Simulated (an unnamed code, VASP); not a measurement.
## ZnSe (Stilleite): VASP beside the unnamed code

One calculation is typed for both programs; each brings its own data sets. How far apart do they land? The cell is taken from a series of runs on this material, whose earlier steps may have relaxed, scaled, displaced or heated it; both programs get it as it stands.

Main program and level: unnamed code; plane waves, with VASP 6.6.1 beside it; PBE.

### Step 1. The starting structure

The structure is orthorhombic, space group Imm2 (No. 44). Conventional cell: a = 4.055 Å, b = 4.175 Å, c = 5.634 Å, α = 90.00°, β = 90.00°, γ = 90.00°. Zn has 4 Se at 2.48 to 2.50 Å nearest. Se has 4 Zn at 2.48 to 2.50 Å nearest. Farther neighbours and most contacts between anions are not listed.

Structure file:

```xyz
2
Lattice="0.0425 2.9098 2.8168 2.9098 0.0425 2.8168 2.9523 2.9523 0.0000" Properties=species:S:1:pos:R:3 pbc="T T T"
Zn    2.9523    2.9523    5.6209
Se    4.4285    4.4285    4.2378
```

### Step 2. VASP: zone-centre phonons, PBE

Second derivatives magnify differences that forces hide, and they need a tight electronic threshold.

Lines of VASP's logs that name or quote its potential files are left out.

Input file INCAR:

```
SYSTEM = ZnSe
PREC = Accurate
ENCUT = 500
EDIFF = 1E-08
NELM = 120
ISMEAR = 0
SIGMA = 0.01
LREAL = .FALSE.
ALGO = Normal
GGA = PE
NBANDS = 15
LORBIT = 11
LWAVE = .FALSE.
LCHARG = .FALSE.
ISIF = 2
IBRION = 8
LASPH = .TRUE.
GGA_COMPAT = .FALSE.
EFERMI = MIDGAP
KPAR = 2
```

Input file POSCAR:

```
ZnSe
1.0
    0.0424934722      2.9098104563      2.8167797510
    2.9098104563      0.0424934722      2.8167797510
    2.9523039283      2.9523039283     -0.0000000002
Zn Se
1 1
Direct
    0.9977503584      0.9977503584      0.0022496416
    0.7522496416      0.7522496416      0.7477503584
```

Input file KPOINTS:

```
Automatic mesh
0
Gamma
12 12 12
0 0 0
```

Potentials, in the order of the species: Zn and Se (PBE family, release 64).

Run with:

```
> mpirun -np 2 vasp_std
```

Numbers of over 12 decimals in the logs are rounded to 6 here.

The program printed:

```text
[banner, memory and clock lines left out]
running    2 mpi-ranks, on    1 nodes
 distrk:  each k-point on    1 cores,    2 groups
 distr:  one band on    1 cores,    1 groups

 POSCAR found type information on POSCAR ZnSe
 POSCAR found :  2 types and       2 ions
 LDA part: xc-table for (Slater+PW92), standard interpolation
 POSCAR, INCAR and KPOINTS ok, starting setup
 FFT: planning ... GRIDC
 FFT: planning ... GRID_SOFT
 FFT: planning ... GRID
 WAVECAR not read
 entering main loop
       N       E                     dE             d eps       ncg     rms          rms(c)
DAV:   1     0.855192817081E+02    0.85519E+02   -0.86359E+03  8408   0.132E+03
DAV:   2    -0.856208131560E+00   -0.86375E+02   -0.81467E+02  9541   0.253E+02
DAV:   3    -0.627117127225E+01   -0.54150E+01   -0.53946E+01 10143   0.631E+01
DAV:   4    -0.631636255029E+01   -0.45191E-01   -0.45185E-01 10157   0.624E+00
DAV:   5    -0.631658822620E+01   -0.22568E-03   -0.22567E-03 10661   0.398E-01    0.437E+00
DAV:   6    -0.604208183475E+01    0.27451E+00   -0.57325E-01 12484   0.245E+01    0.337E+00
DAV:   7    -0.602428988790E+01    0.17792E-01   -0.15681E-01  9562   0.364E+00    0.143E+00
DAV:   8    -0.602419666742E+01    0.93220E-04   -0.43937E-03 10084   0.618E-01    0.431E-01
DAV:   9    -0.602447325615E+01   -0.27659E-03   -0.10685E-03 10059   0.253E-01    0.687E-02
DAV:  10    -0.602456906214E+01   -0.95806E-04   -0.13627E-04 10466   0.933E-02    0.167E-02
DAV:  11    -0.602457774114E+01   -0.86790E-05   -0.26805E-05  9758   0.368E-02    0.519E-03
DAV:  12    -0.602457892096E+01   -0.11798E-05   -0.25606E-06 10780   0.106E-02    0.341E-03
DAV:  13    -0.602457900096E+01   -0.79995E-07   -0.59715E-07  9695   0.638E-03    0.692E-04
DAV:  14    -0.602457905681E+01   -0.55849E-07   -0.53561E-08 10731   0.346E-03    0.461E-04
DAV:  15    -0.602457905579E+01    0.10166E-08   -0.89429E-09  7525   0.197E-03
   1 F= -.60245791E+01 E0= -.60245791E+01  d E =0.000000E+00
 Linear response reoptimize wavefunctions to high precision
DAV:   1    -0.602457906381E+01   -0.80247E-08   -0.10918E-09  7821   0.330E-04
DAV:   2    -0.602457906382E+01   -0.10914E-10   -0.11683E-10  4942   0.109E-04
 Linear response DOF=           4
 Linear response progress:
  Degree of freedom:   1/  4
       N       E                     dE             d eps       ncg     rms          rms(c)
RMM:   1    -0.211784076634E+00   -0.21178E+00   -0.18633E-02 36460   0.193E+00
RMM:   2    -0.210335989031E+00    0.14481E-02   -0.21665E-03 41480   0.331E-01    0.789E-02
RMM:   3    -0.210014651788E+00    0.32134E-03   -0.29149E-05 47084   0.424E-02    0.479E-02
RMM:   4    -0.209570532350E+00    0.44412E-03   -0.19800E-05 48240   0.307E-02    0.261E-03
RMM:   5    -0.209578506209E+00   -0.79739E-05   -0.49019E-07 50708   0.448E-03    0.758E-04
RMM:   6    -0.209574222234E+00    0.42840E-05   -0.88079E-08 50991   0.140E-03    0.404E-04
RMM:   7    -0.209573429275E+00    0.79296E-06   -0.16964E-08 48798   0.643E-04    0.448E-05
RMM:   8    -0.209573470174E+00   -0.40899E-07   -0.68467E-10 52412   0.110E-04    0.252E-05
RMM:   9    -0.209573597180E+00   -0.12701E-06    0.52530E-10 50007   0.630E-05    0.494E-06
RMM:  10    -0.209573596654E+00    0.52635E-09    0.49172E-11 49105   0.120E-05    0.318E-06
 first order change of Fermi-energy  -0.14788E-04
 force on displaced ion       1 direction 1 :  -4.851   0.246  -0.000
 Linear response progress:
  Degree of freedom:   2/  4
       N       E                     dE             d eps       ncg     rms          rms(c)
RMM:   1    -0.211573219180E+00   -0.21157E+00   -0.17622E-02 11776   0.193E+00
RMM:   2    -0.210214887983E+00    0.13583E-02   -0.20400E-03 13336   0.320E-01    0.772E-02
RMM:   3    -0.209887689603E+00    0.32720E-03   -0.27282E-05 14975   0.412E-02    0.470E-02
RMM:   4    -0.209437623659E+00    0.45007E-03   -0.20550E-05 15153   0.314E-02    0.270E-03
RMM:   5    -0.209441159906E+00   -0.35362E-05   -0.37501E-07 15457   0.456E-03    0.126E-03
RMM:   6    -0.209439276313E+00    0.18836E-05   -0.17233E-07 15635   0.248E-03    0.408E-04
RMM:   7    -0.209437613436E+00    0.16629E-05   -0.65867E-09 15866   0.605E-04    0.174E-04
RMM:   8    -0.209438200684E+00   -0.58725E-06   -0.48520E-09 15906   0.275E-04    0.316E-05
RMM:   9    -0.209438336326E+00   -0.13564E-06    0.23312E-10 16293   0.785E-05    0.779E-06
RMM:  10    -0.209438335665E+00    0.66099E-09    0.10297E-10 16582   0.184E-05    0.445E-06
 first order change of Fermi-energy   0.63655E-01
 force on displaced ion       1 direction 3 :  -0.000  -0.000  -4.807
 Linear response progress:
  Degree of freedom:   3/  4
       N       E                     dE             d eps       ncg     rms          rms(c)
RMM:   1    -0.826055588786E-01   -0.82606E-01    0.10687E-01 63652   0.164E+00
RMM:   2    -0.821607927552E-01    0.44477E-03   -0.28974E-03 40489   0.445E-01    0.108E-01
RMM:   3    -0.823936004439E-01   -0.23281E-03   -0.13329E-04 45837   0.895E-02    0.604E-02
RMM:   4    -0.828110751840E-01   -0.41747E-03   -0.42885E-05 46179   0.457E-02    0.760E-03
RMM:   5    -0.828299891908E-01   -0.18914E-04   -0.15662E-06 46336   0.871E-03    0.414E-03
RMM:   6    -0.828213093231E-01    0.86799E-05   -0.10301E-07 46047   0.247E-03    0.151E-03
RMM:   7    -0.828199215498E-01    0.13878E-05   -0.54818E-08 45202   0.105E-03    0.225E-04
RMM:   8    -0.828221796458E-01   -0.22581E-05   -0.31480E-09 47401   0.251E-04    0.556E-05
RMM:   9    -0.828220579547E-01    0.12169E-06   -0.24980E-09 45045   0.134E-04    0.913E-06
RMM:  10    -0.828220025551E-01    0.55400E-07    0.71998E-10 47916   0.218E-05    0.687E-06
RMM:  11    -0.828220316617E-01   -0.29107E-07   -0.30314E-10 44705   0.117E-05    0.212E-06
RMM:  12    -0.828220375526E-01   -0.58910E-08    0.24154E-10 33718   0.356E-06    0.221E-07
 first order change of Fermi-energy   0.96989E-04
 force on displaced ion       2 direction 1 :  -4.839   0.232  -0.001
 Linear response progress:
  Degree of freedom:   4/  4
       N       E                     dE             d eps       ncg     rms          rms(c)
RMM:   1    -0.825233446556E-01   -0.82523E-01    0.10381E-01 20088   0.163E+00
RMM:   2    -0.820521337563E-01    0.47121E-03   -0.29149E-03 13253   0.439E-01    0.106E-01
RMM:   3    -0.822684721042E-01   -0.21634E-03   -0.12193E-04 14621   0.868E-02    0.592E-02
RMM:   4    -0.826697579410E-01   -0.40129E-03   -0.36993E-05 14648   0.434E-02    0.737E-03
RMM:   5    -0.826918552713E-01   -0.22097E-04   -0.13662E-06 14857   0.776E-03    0.407E-03
RMM:   6    -0.826831571868E-01    0.86981E-05   -0.17480E-07 14630   0.236E-03    0.118E-03
RMM:   7    -0.826822504091E-01    0.90678E-06   -0.32176E-08 14323   0.889E-04    0.162E-04
RMM:   8    -0.826840741010E-01   -0.18237E-05   -0.40757E-09 14510   0.225E-04    0.560E-05
RMM:   9    -0.826841842467E-01   -0.11015E-06   -0.84720E-09 14441   0.119E-04    0.153E-05
RMM:  10    -0.826840115232E-01    0.17272E-06   -0.59190E-09 15422   0.247E-05    0.874E-06
RMM:  11    -0.826840478613E-01   -0.36338E-07   -0.49006E-09 13650   0.109E-05    0.289E-06
RMM:  12    -0.826840609572E-01   -0.13096E-07   -0.52535E-09 13106   0.465E-06    0.836E-07
RMM:  13    -0.826840602823E-01    0.67483E-09   -0.49584E-09  9061   0.199E-06    0.150E-07
 first order change of Fermi-energy  -0.63034E-01
 force on displaced ion       2 direction 3 :  -0.000  -0.000  -4.802
 Linear response finished
```

From OUTCAR (step 2):

```text
ion  position               nearest neighbor table
   1  0.998  0.998  0.002-   2 2.48   2 2.48   2 2.50   2 2.50
   2  0.752  0.752  0.748-   1 2.48   1 2.48   1 2.50   1 2.50

  LATTYP: Found a body centered orthorhombic cell.
 ALAT       =     4.0549985665
 B/A-ratio  =     1.0296398845
 C/A-ratio  =     1.3892876680

 Subroutine GETGRP returns: Found  4 space group operations
 (whereof  4 operations were pure point group operations)

The static configuration has the point symmetry C_2v.

 Found    280 irreducible k-points:

   k-points           NKPTS =    280   k-points in BZ     NKDIM =    280   number of bands    NBANDS=     15

   dimension x,y,z NGX =    30 NGY =   30 NGZ =   30
   dimension x,y,z NGXF=    60 NGYF=   60 NGZF=   60

   ENCUT  =  500.0 eV  36.75 Ry    6.06 a.u.   7.38  7.38  7.61*2*pi/ulx,y,z

   NELECT =      18.0000    total number of electrons

 k-points in reciprocal lattice and weights: Automatic mesh
   0.00000000  0.00000000  0.00000000       0.001
   0.08333333 -0.00000000  0.00000000       0.002
   0.16666667  0.00000000 -0.00000000       0.002
   0.25000000  0.00000000  0.00000000       0.002
   0.33333333  0.00000000 -0.00000000       0.002
   0.41666667  0.00000000 -0.00000000       0.002
   0.50000000  0.00000000  0.00000000       0.001
   0.08333333  0.08333333 -0.00000000       0.001
   0.16666667  0.08333333 -0.00000000       0.002
[...]
0.25000000  0.25000000  0.50000000       0.001
  -0.25000000  0.25000000  0.50000000       0.001

 average (electrostatic) potential at core
       1 -37.3811       2 -56.2661

  Total       -0.2520705     -0.2520705      0.0555173     -0.3118670      0.0000000      0.0000000
  in kB       -8.4686247     -8.4686247      1.8651751    -10.4775633      0.0000000      0.0000000
  external PRESSURE =      -5.0240248 kB  Pullay stress =       0.0000000 kB

  energy-cutoff  :      500.00
  volume of cell :       47.69
      direct lattice vectors                 reciprocal lattice vectors
     0.042493472  2.909810456  2.816779751    -0.174379046  0.174379046  0.177507666
     2.909810456  0.042493472  2.816779751     0.174379046 -0.174379046  0.177507666
     2.952303928  2.952303928 -0.000000000     0.169359257  0.169359257 -0.177507666

 POSITION                                       TOTAL-FORCE (eV/Angst)
 -----------------------------------------------------------------------------------
      2.95230      2.95230      5.62089        -0.000000     -0.000000     -0.000982
      4.42846      4.42846      4.23784         0.000000      0.000000      0.000982
 -----------------------------------------------------------------------------------
    total drift:                                0.000005      0.000005      0.001204

 Eigenvectors and eigenvalues of the dynamical matrix
 ----------------------------------------------------

   1 f  =    5.894372 THz    37.035433 2PiTHz  196.615094 cm-1    24.377154 meV
             X         Y         Z           dx          dy          dz
      2.952304  2.952304  5.620886    -0.523559    0.523559    0.000000
      4.428456  4.428456  4.237843     0.475275   -0.475275   -0.000000

   2 f  =    5.729519 THz    35.999631 2PiTHz  191.116192 cm-1    23.695377 meV
             X         Y         Z           dx          dy          dz
      2.952304  2.952304  5.620886     0.000000    0.000000    0.739778
      4.428456  4.428456  4.237843    -0.000000   -0.000000   -0.672851

   3 f  =    5.610105 THz    35.249326 2PiTHz  187.132944 cm-1    23.201518 meV
             X         Y         Z           dx          dy          dz
      2.952304  2.952304  5.620886     0.522906    0.522906   -0.000000
      4.428456  4.428456  4.237843    -0.475993   -0.475993    0.000000

   4 f/i=    0.000802 THz     0.005041 2PiTHz    0.026761 cm-1     0.003318 meV
             X         Y         Z           dx          dy          dz
      2.952304  2.952304  5.620886     0.475993    0.475993   -0.000000
      4.428456  4.428456  4.237843     0.522906    0.522906   -0.000000

   5 f/i=    0.001540 THz     0.009675 2PiTHz    0.051364 cm-1     0.006368 meV
             X         Y         Z           dx          dy          dz
      2.952304  2.952304  5.620886    -0.000000   -0.000000   -0.672851
      4.428456  4.428456  4.237843    -0.000000   -0.000000   -0.739778

   6 f/i=    0.007249 THz     0.045549 2PiTHz    0.241810 cm-1     0.029981 meV
             X         Y         Z           dx          dy          dz
      2.952304  2.952304  5.620886    -0.475275    0.475275    0.000000
      4.428456  4.428456  4.237843    -0.523559    0.523559    0.000000

 ELASTIC MODULI CONTR FROM IONIC RELAXATION (kBar)
 Direction    XX          YY          ZZ          XY          YZ          ZX
 --------------------------------------------------------------------------------
 XX          -1.7904     -1.7904     -1.9805     14.4112      0.0000     -0.0000
 YY          -1.7904     -1.7904     -1.9805     14.4112     -0.0000      0.0000
 ZZ          -1.9805     -1.9805     -2.1909     15.9419      0.0000      0.0000
 XY          14.4112     14.4112     15.9419   -115.9989      0.0000      0.0000
 YZ           0.0000     -0.0000      0.0000      0.0000   -122.9337     18.7841
 ZX          -0.0000      0.0000      0.0000      0.0000     18.7841   -115.9898
 --------------------------------------------------------------------------------
```

(Part 1 of 2 ends here.)

[Lines on the potential files, build, host, timing and source positions are cut from VASP's logs without a mark.]

[Logs are printed without paths, hosts, clocks, repeated set-up lines and the standing remarks that a program may print on its own settings, such as how far it seeks lower states.]

[Hosts, paths, dates, database ids (printed as entryN), source tags and the programs' standing remarks are cut or masked in the printed files.]

[VASP runs that did not converge can be left out without a line of their own.]
